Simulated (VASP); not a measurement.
# How smearing and SCF threshold change a VASP run on Li2O, part 3 of 3

Aim: find what the smearing and SCF threshold change for Li2O, and what they cost. The atoms are off their equilibrium sites, so that forces can be compared too. The series runs use LDA. The atoms of the start are displaced at random from the sites of a Fm-3m cell.

VASP 6.6.1; LDA; plane waves and PAW (Li_sv, O).

So far. Step 12 (Smearing: ISMEAR = -5): Against the first of the series the energy at zero width stays within 0.01 meV an atom and the pressure within 0.01 GPa, after 12 cycles in 37 s. Step 14 (SCF threshold: EDIFF = 0.01): The series starts at -5.2400 eV an atom and -5.74 GPa, after 9 cycles in 28 s.

## 15. SCF threshold: EDIFF = 0.001

The input, INCAR:

```
SYSTEM = Li2O
PREC = Accurate
ENCUT = 650
EDIFF = 0.001
NELM = 100
ISMEAR = -1
SIGMA = 0.05
LREAL = .FALSE.
ALGO = Normal
GGA = CA
NBANDS = 12
LORBIT = 11
LWAVE = .FALSE.
LCHARG = .FALSE.
KPAR = 4
ISIF = 2
```

The input, POSCAR:

```
Li2O
1.0
    0.0000000000      2.3050000000      2.3050000000
    2.3050000000      0.0000000000      2.3050000000
    2.3050000000      2.3050000000      0.0000000000
Li O
2 1
Direct
    0.2326910000      0.2622230000      0.2607810000
    0.7326170000      0.7616450000      0.7512000000
   -0.0089490000      0.0162630000     -0.0227680000
```

The input, KPOINTS:

```
Automatic mesh
0
Gamma
8 8 8
0 0 0
```

The projector-augmented-wave data sets are Li_sv and O (PBE family, release 64).

Started as:

```sh
$ mpirun -np 4 vasp_std
```

The log of the run:

```text
[... set-up lines as in an earlier step ...]
 entering main loop
       N       E                     dE             d eps       ncg     rms          rms(c)
[... 4 cycles as in an earlier step ...]
DAV:   5    -0.173599742257E+02   -0.61609E-03   -0.61607E-03  8952   0.529E-01    0.699E+00
DAV:   6    -0.158135214894E+02    0.15465E+01   -0.78909E+00  6428   0.156E+01    0.289E+00
DAV:   7    -0.157484046753E+02    0.65117E-01   -0.23334E-01  7384   0.351E+00    0.143E+00
DAV:   8    -0.157212082058E+02    0.27196E-01   -0.72951E-02  7256   0.258E+00    0.355E-01
DAV:   9    -0.157201072129E+02    0.11010E-02   -0.74153E-03  7992   0.785E-01    0.114E-01
DAV:  10    -0.157202663842E+02   -0.15917E-03   -0.39348E-04  3508   0.209E-01
   1 F= -.15720266E+02 E0= -.15720266E+02  d E =-.115513E-10
```

Elapsed: 30 s, on 4 MPI ranks of Intel Xeon Platinum 8488C (Sapphire Rapids), shared host; peak memory 0.78 GiB; 95 s of CPU time.

Parts of OUTCAR (step 15):

```text
  Total       -0.9366372     -0.9318679     -0.9281132      0.0437447     -0.0212041     -0.0256003
  in kB      -61.2687748    -60.9567959    -60.7111876      2.8614943     -1.3870356     -1.6746075
  external PRESSURE =     -60.9789194 kB  Pullay stress =       0.0000000 kB

 POSITION                                       TOTAL-FORCE (eV/Angst)
 -----------------------------------------------------------------------------------
      1.20552      1.13745      1.14078        -0.238018     -0.214089      0.107840
      3.48711      3.42020      3.44427        -0.047251     -0.026086      0.062394
      2.29001      4.53689      2.32186         0.285269      0.240175     -0.170233
 -----------------------------------------------------------------------------------
    total drift:                               -0.003741     -0.003081      0.002151

  FREE ENERGIE OF THE ION-ELECTRON SYSTEM (eV)
  ---------------------------------------------------
  free  energy   TOTEN  =       -15.7202663842 eV

  energy  without entropy=      -15.7202663842  energy(sigma->0) =      -15.72026638

[... 2 parts as in an earlier step ...]

[... 1 further part left out ...]
[key lines of the parts left out:]
E-fermi :   2.0944
```

Against the run before the energy moves by -0.08 meV an atom and the pressure by -0.35 GPa, after 10 cycles in 30 s.

## 16. SCF threshold: EDIFF = 1E-04

Changes to INCAR since step 15:

```diff
@@ -3,3 +3,3 @@
 ENCUT = 650
-EDIFF = 0.001
+EDIFF = 1E-04
 NELM = 100
```

POSCAR is that of step 15.

KPOINTS is that of step 15.

Started as:

```sh
$ mpirun -np 4 vasp_std
```

The log of the run:

```text
[... set-up lines as in an earlier step ...]
 entering main loop
       N       E                     dE             d eps       ncg     rms          rms(c)
[... 9 cycles as in an earlier step ...]
DAV:  10    -0.157202739858E+02   -0.16675E-03   -0.46928E-04  7500   0.209E-01    0.715E-02
DAV:  11    -0.157202045577E+02    0.69428E-04   -0.11570E-04  3832   0.126E-01
   1 F= -.15720205E+02 E0= -.15720205E+02  d E =-.149781E-10
```

Wall time 29 s (4 MPI ranks); peak memory 0.78 GiB.

OUTCAR, selected parts (step 16):

```text
  Total       -0.8907079     -0.8855324     -0.8812062      0.0430304     -0.0216743     -0.0259817
  in kB      -58.2643783    -57.9258270    -57.6428335      2.8147690     -1.4177936     -1.6995569
  external PRESSURE =     -57.9443463 kB  Pullay stress =       0.0000000 kB

 POSITION                                       TOTAL-FORCE (eV/Angst)
 -----------------------------------------------------------------------------------
      1.20552      1.13745      1.14078        -0.236459     -0.212683      0.106949
      3.48711      3.42020      3.44427        -0.047046     -0.025996      0.062136
      2.29001      4.53689      2.32186         0.283504      0.238679     -0.169086
 -----------------------------------------------------------------------------------
    total drift:                                0.000056      0.000094      0.000108

  FREE ENERGIE OF THE ION-ELECTRON SYSTEM (eV)
  ---------------------------------------------------
  free  energy   TOTEN  =       -15.7202045577 eV

  energy  without entropy=      -15.7202045577  energy(sigma->0) =      -15.72020456

[... 2 parts as in an earlier step ...]

[... 1 further part left out ...]
[key lines of the parts left out:]
E-fermi :   2.0833
```

Against the run before the energy moves by +0.02 meV an atom and the pressure by +0.30 GPa, after 11 cycles in 29 s.

## 17. SCF threshold: EDIFF = 1E-05

Changes to INCAR since step 16:

```diff
@@ -3,3 +3,3 @@
 ENCUT = 650
-EDIFF = 1E-04
+EDIFF = 1E-05
 NELM = 100
```

POSCAR is that of step 16.

KPOINTS is that of step 16.

Started as:

```sh
$ mpirun -np 4 vasp_std
```

The log of the run:

```text
[... set-up lines as in an earlier step ...]
 entering main loop
       N       E                     dE             d eps       ncg     rms          rms(c)
[... 11 cycles as in an earlier step ...]
DAV:  12    -0.157202053291E+02   -0.17527E-06   -0.56831E-06  4068   0.279E-02
   1 F= -.15720205E+02 E0= -.15720205E+02  d E =-.162827E-10
```

Run time: 39 s. Hardware: 4 MPI ranks; peak memory 0.77 GiB.

Parts of OUTCAR (step 17):

```text
  Total       -0.8923350     -0.8872291     -0.8829846      0.0434670     -0.0217817     -0.0261640
  in kB      -58.3708094    -58.0368124    -57.7591685      2.8433281     -1.4248187     -1.7114823
  external PRESSURE =     -58.0555968 kB  Pullay stress =       0.0000000 kB

 POSITION                                       TOTAL-FORCE (eV/Angst)
 -----------------------------------------------------------------------------------
      1.20552      1.13745      1.14078        -0.236357     -0.212608      0.107007
      3.48711      3.42020      3.44427        -0.047199     -0.026125      0.062131
      2.29001      4.53689      2.32186         0.283556      0.238732     -0.169137
 -----------------------------------------------------------------------------------
    total drift:                               -0.000279     -0.000217      0.000218

  FREE ENERGIE OF THE ION-ELECTRON SYSTEM (eV)
  ---------------------------------------------------
  free  energy   TOTEN  =       -15.7202053291 eV

  energy  without entropy=      -15.7202053291  energy(sigma->0) =      -15.72020533

[... 2 parts as in an earlier step ...]

[... 1 further part left out ...]
[key lines of the parts left out:]
E-fermi :   2.0792
```

Against the run before the energy stays within 0.01 meV an atom; the pressure moves by -0.01 GPa, after 12 cycles in 39 s.

## 18. SCF threshold: EDIFF = 1E-06

Changes to INCAR since step 17:

```diff
@@ -3,3 +3,3 @@
 ENCUT = 650
-EDIFF = 1E-05
+EDIFF = 1E-06
 NELM = 100
```

POSCAR is that of step 17.

KPOINTS is that of step 17.

Started as:

```sh
$ mpirun -np 4 vasp_std
```

The log of the run:

```text
[... set-up lines as in an earlier step ...]
 entering main loop
       N       E                     dE             d eps       ncg     rms          rms(c)
[... 12 cycles as in an earlier step ...]
   1 F= -.15720205E+02 E0= -.15720205E+02  d E =-.162827E-10
```

It took 40 s on 4 MPI ranks; peak memory 0.78 GiB; 2.1 min of CPU time.

From OUTCAR (step 18):

```text
[... 6 parts as in an earlier step ...]

[... 1 further part left out ...]
[key lines of the parts left out:]
E-fermi :   2.0792
```

Against the run before the energy stays within 0.01 meV an atom; the pressure moves by +0.01 GPa, after 12 cycles in 40 s.

## 19. SCF threshold: EDIFF = 1E-08

Changes to INCAR since step 18:

```diff
@@ -3,3 +3,3 @@
 ENCUT = 650
-EDIFF = 1E-06
+EDIFF = 1E-08
 NELM = 100
```

POSCAR is that of step 18.

KPOINTS is that of step 18.

Started as:

```sh
$ mpirun -np 4 vasp_std
```

The log of the run:

```text
[... set-up lines as in an earlier step ...]
 entering main loop
       N       E                     dE             d eps       ncg     rms          rms(c)
[... 11 cycles as in an earlier step ...]
DAV:  12    -0.157202054873E+02   -0.33344E-06   -0.72649E-06  8996   0.279E-02    0.123E-03
DAV:  13    -0.157202055169E+02   -0.29550E-07   -0.48068E-07  7672   0.654E-03    0.143E-03
DAV:  14    -0.157202054966E+02    0.20215E-07   -0.34031E-08  7632   0.187E-03    0.300E-04
DAV:  15    -0.157202054961E+02    0.52410E-09   -0.18543E-09  3688   0.471E-04
   1 F= -.15720205E+02 E0= -.15720205E+02  d E =-.176299E-10
```

It took 47 s on 4 MPI ranks; peak memory 0.77 GiB.

From OUTCAR (step 19):

```text
  Total       -0.8912450     -0.8861503     -0.8819186      0.0434117     -0.0217916     -0.0261672
  in kB      -58.2995076    -57.9662500    -57.6894401      2.8397117     -1.4254658     -1.7116868
  external PRESSURE =     -57.9850659 kB  Pullay stress =       0.0000000 kB

 POSITION                                       TOTAL-FORCE (eV/Angst)
 -----------------------------------------------------------------------------------
      1.20552      1.13745      1.14078        -0.236367     -0.212611      0.107015
      3.48711      3.42020      3.44427        -0.047212     -0.026137      0.062143
      2.29001      4.53689      2.32186         0.283580      0.238747     -0.169158
 -----------------------------------------------------------------------------------
    total drift:                               -0.000011      0.000019      0.000028

  FREE ENERGIE OF THE ION-ELECTRON SYSTEM (eV)
  ---------------------------------------------------
  free  energy   TOTEN  =       -15.7202054961 eV

  energy  without entropy=      -15.7202054961  energy(sigma->0) =      -15.72020550

[... 2 parts as in an earlier step ...]

[... 1 further part left out ...]
[key lines of the parts left out:]
E-fermi :   2.0753
```

Against the run before the energy stays within 0.01 meV an atom and the pressure within 0.01 GPa, after 15 cycles in 47 s.

## 20. The SCF threshold series as a table

This step: convergence of LDA results with the threshold; plane waves and PAW (VASP 6.6.1).

Derived from the runs above.

Differences are taken from the run with EDIFF = 1E-08. Results of the series, by row:

```csv
setting,status,energy less the reference (meV/atom),pressure (GPa),largest force difference (meV/Å),gap (eV),SCF cycles,wall time (s)
EDIFF = 0.01,converged,0.05969,-5.745,3.808,4.764,9,28
EDIFF = 0.001,converged,-0.02029,-6.098,1.689,4.779,10,30
EDIFF = 1E-04,converged,3.13e-4,-5.794,0.166,4.778,11,29
EDIFF = 1E-05,converged,5.67e-5,-5.806,0.024,4.778,12,39.1
EDIFF = 1E-06,converged,3.33e-6,-5.8,0.145,4.778,12,40
EDIFF = 1E-08,converged,0,-5.799,0,4.778,15,47
```

## 21. Summary of results

- spread of the pressure over the smearing: 0.245 GPa
- spread of the energy over the smearing: 2.36 meV/atom
- SCF threshold from which the energy stays within 10 meV/atom of the reference: EDIFF = 0.01
- SCF threshold from which the energy stays within 1 meV/atom of the reference: EDIFF = 0.01
- SCF threshold from which the pressure stays within 0.2 GPa of the reference: EDIFF = 1E-04
- spread of the pressure over the SCF threshold: 0.353 GPa
- spread of the energy over the SCF threshold: 0.0800 meV/atom

In words: The usual rule keeps the entropy term T·S under 1 meV an atom, which holds up to a width of 0.2 eV for Fermi-Dirac and 0.2 eV for first-order Methfessel-Paxton. Farthest in energy from the narrowest smearing lies ISMEAR = -1, SIGMA = 0.5 (+2.4 meV an atom, +0.08 GPa, 0.1 meV/Å in forces). Methfessel-Paxton smearing is made for metals and can give negative occupations at band edges. From EDIFF = 0.01 on, the energy stays within 1 meV an atom of the reference, at 60 % of its time. The pressure holds within 0.2 GPa from EDIFF = 1E-04 on. The loosest stop saves 6 of 15 cycles and costs +0.1 meV an atom, +0.05 GPa, 3.8 meV/Å in forces.

[Lines on the potential files, build, host, timing and source positions are cut from VASP's logs without a mark.]

[Logs are printed without paths, hosts, clocks, repeated set-up lines and the standing remarks that a program may print on its own settings, such as how far it seeks lower states.]

[Hosts, paths, dates, database ids (printed as entryN), source tags and the programs' standing remarks are cut or masked in the printed files.]

[A measured line is paired with the nearest computed mode of its activity, which favours agreement.]

[In band tables of VASP the shares of atoms and orbitals are scaled to a sum of 1 inside the atoms' spheres.]
